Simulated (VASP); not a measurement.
Set up this calculation in VASP 6.6.1, as the native input.

| Quantity | Value |
| --- | --- |
| Task | G0W0 quasiparticle levels |
| Functional | PBEsol |
| Potentials or basis | VASP PAW PBE potentials, release 64 (Cd_GW, Se_GW, S_GW) |
| Cutoff | 500 eV |
| k mesh | 4 × 4 × 2 |
| Occupations | gaussian, width 0.01 eV |
| Spin | no spin polarisation |
| Ladder | free |
| GW scheme | G0W0 |
| GW iterations | 1 |
| Cutoff of the response function | 120 |
| Frequency points | 50 |
| Empty bands | 334 |
| Further INCAR settings | ALGO = EVGW0; EDIFF = 1e-08; NBANDS = 352 |

Cd2SeS:

```xyz
4
Lattice="4.2977 0.0000 0.0000 -2.1488 3.7219 0.0000 0.0000 0.0000 7.0079" Properties=species:S:1:pos:R:3 pbc="T T T"
Cd    0.0000    2.4813    0.0676
Cd    0.0000    0.0000    3.4354
Se    0.0000    2.4813    4.3851
S     0.0000    0.0000    0.8576
```

The cell comes from a database or a generator and needn't be the stable form of this composition.

These files were run (other wordings do the same):

POSCAR

```
Cd2SeS
1.0
    4.2976524075      0.0000000000      0.0000000000
   -2.1488262038      3.7218761616      0.0000000000
    0.0000000000      0.0000000000      7.0078730001
Cd Se S
2 1 1
Direct
    0.3333333333      0.6666666667      0.0096440000
    0.0000000000      0.0000000000      0.4902270000
    0.3333333333      0.6666666667      0.6257460000
    0.0000000000      0.0000000000      0.1223820000
```

INCAR.step1

```
SYSTEM = Cd2SeS
ALGO = Normal ; EDIFF = 1E-8
ENCUT = 500 ; GGA = PS
ISMEAR = 0 ; KPAR = 4
LASPH = .True. ; LCHARG = .False.
LREAL = .False. ; LWAVE = .True.
NELM = 80 ; PREC = Accurate
SIGMA = 0.01
```

INCAR.step2

```
SYSTEM = Cd2SeS
ALGO = Exact ; EDIFF = 1E-8
ENCUT = 500 ; GGA = PS
ISMEAR = 0 ; ISTART = 1
KPAR = 4 ; LASPH = .True.
LCHARG = .False. ; LOPTICS = .True.
LREAL = .False. ; LWAVE = .True.
NBANDS = 352 ; NELM = 1
PREC = Accurate ; SIGMA = 0.01
```

INCAR.step3

```
SYSTEM = Cd2SeS
ALGO = EVGW0 ; EDIFF = 1E-8
ENCUT = 500 ; ENCUTGW = 120
GGA = PS ; ISMEAR = 0
ISTART = 1 ; KPAR = 4
LASPH = .True. ; LCHARG = .False.
LREAL = .False. ; LWAVE = .False.
NBANDS = 352 ; NBANDSGW = 26
NELMGW = 1 ; NOMEGA = 50
PREC = Accurate ; PRECFOCK = Fast
SIGMA = 0.01
```

KPOINTS

```
k-points
0
Gamma
  4 4 2
  0 0 0
```

Potentials or basis: VASP PAW PBE potentials, release 64 (Cd_GW, Se_GW, S_GW).

Run with:

```sh
$ cat potpaw_PBE.64/Cd_GW/POTCAR potpaw_PBE.64/Se_GW/POTCAR potpaw_PBE.64/S_GW/POTCAR > POTCAR
$ cp INCAR.step1 INCAR
$ mpirun -np 4 vasp_std > vasp.out
$ cp INCAR.step2 INCAR
$ mpirun -np 4 vasp_std > vasp.out
$ cp INCAR.step3 INCAR
$ mpirun -np 4 vasp_std > vasp.out
```

Results of the run:

The band gap on the k mesh, mean-field level is 0.55 eV, direct. The quasiparticle gap is 1.26 eV. The least direct quasiparticle gap is 1.26 eV.

Caveat: the k mesh is coarse (spacing up to 0.45 Å⁻¹), so the values aren't converged; bands, screening cutoff and mesh are small and nothing is extrapolated, so the quasiparticle values aren't converged.

Run time: 7.4 min on 4 MPI ranks on Intel(R) Xeon(R) Platinum 8488C (Sapphire Rapids) (shared host), peak memory 1.8 GiB a rank.
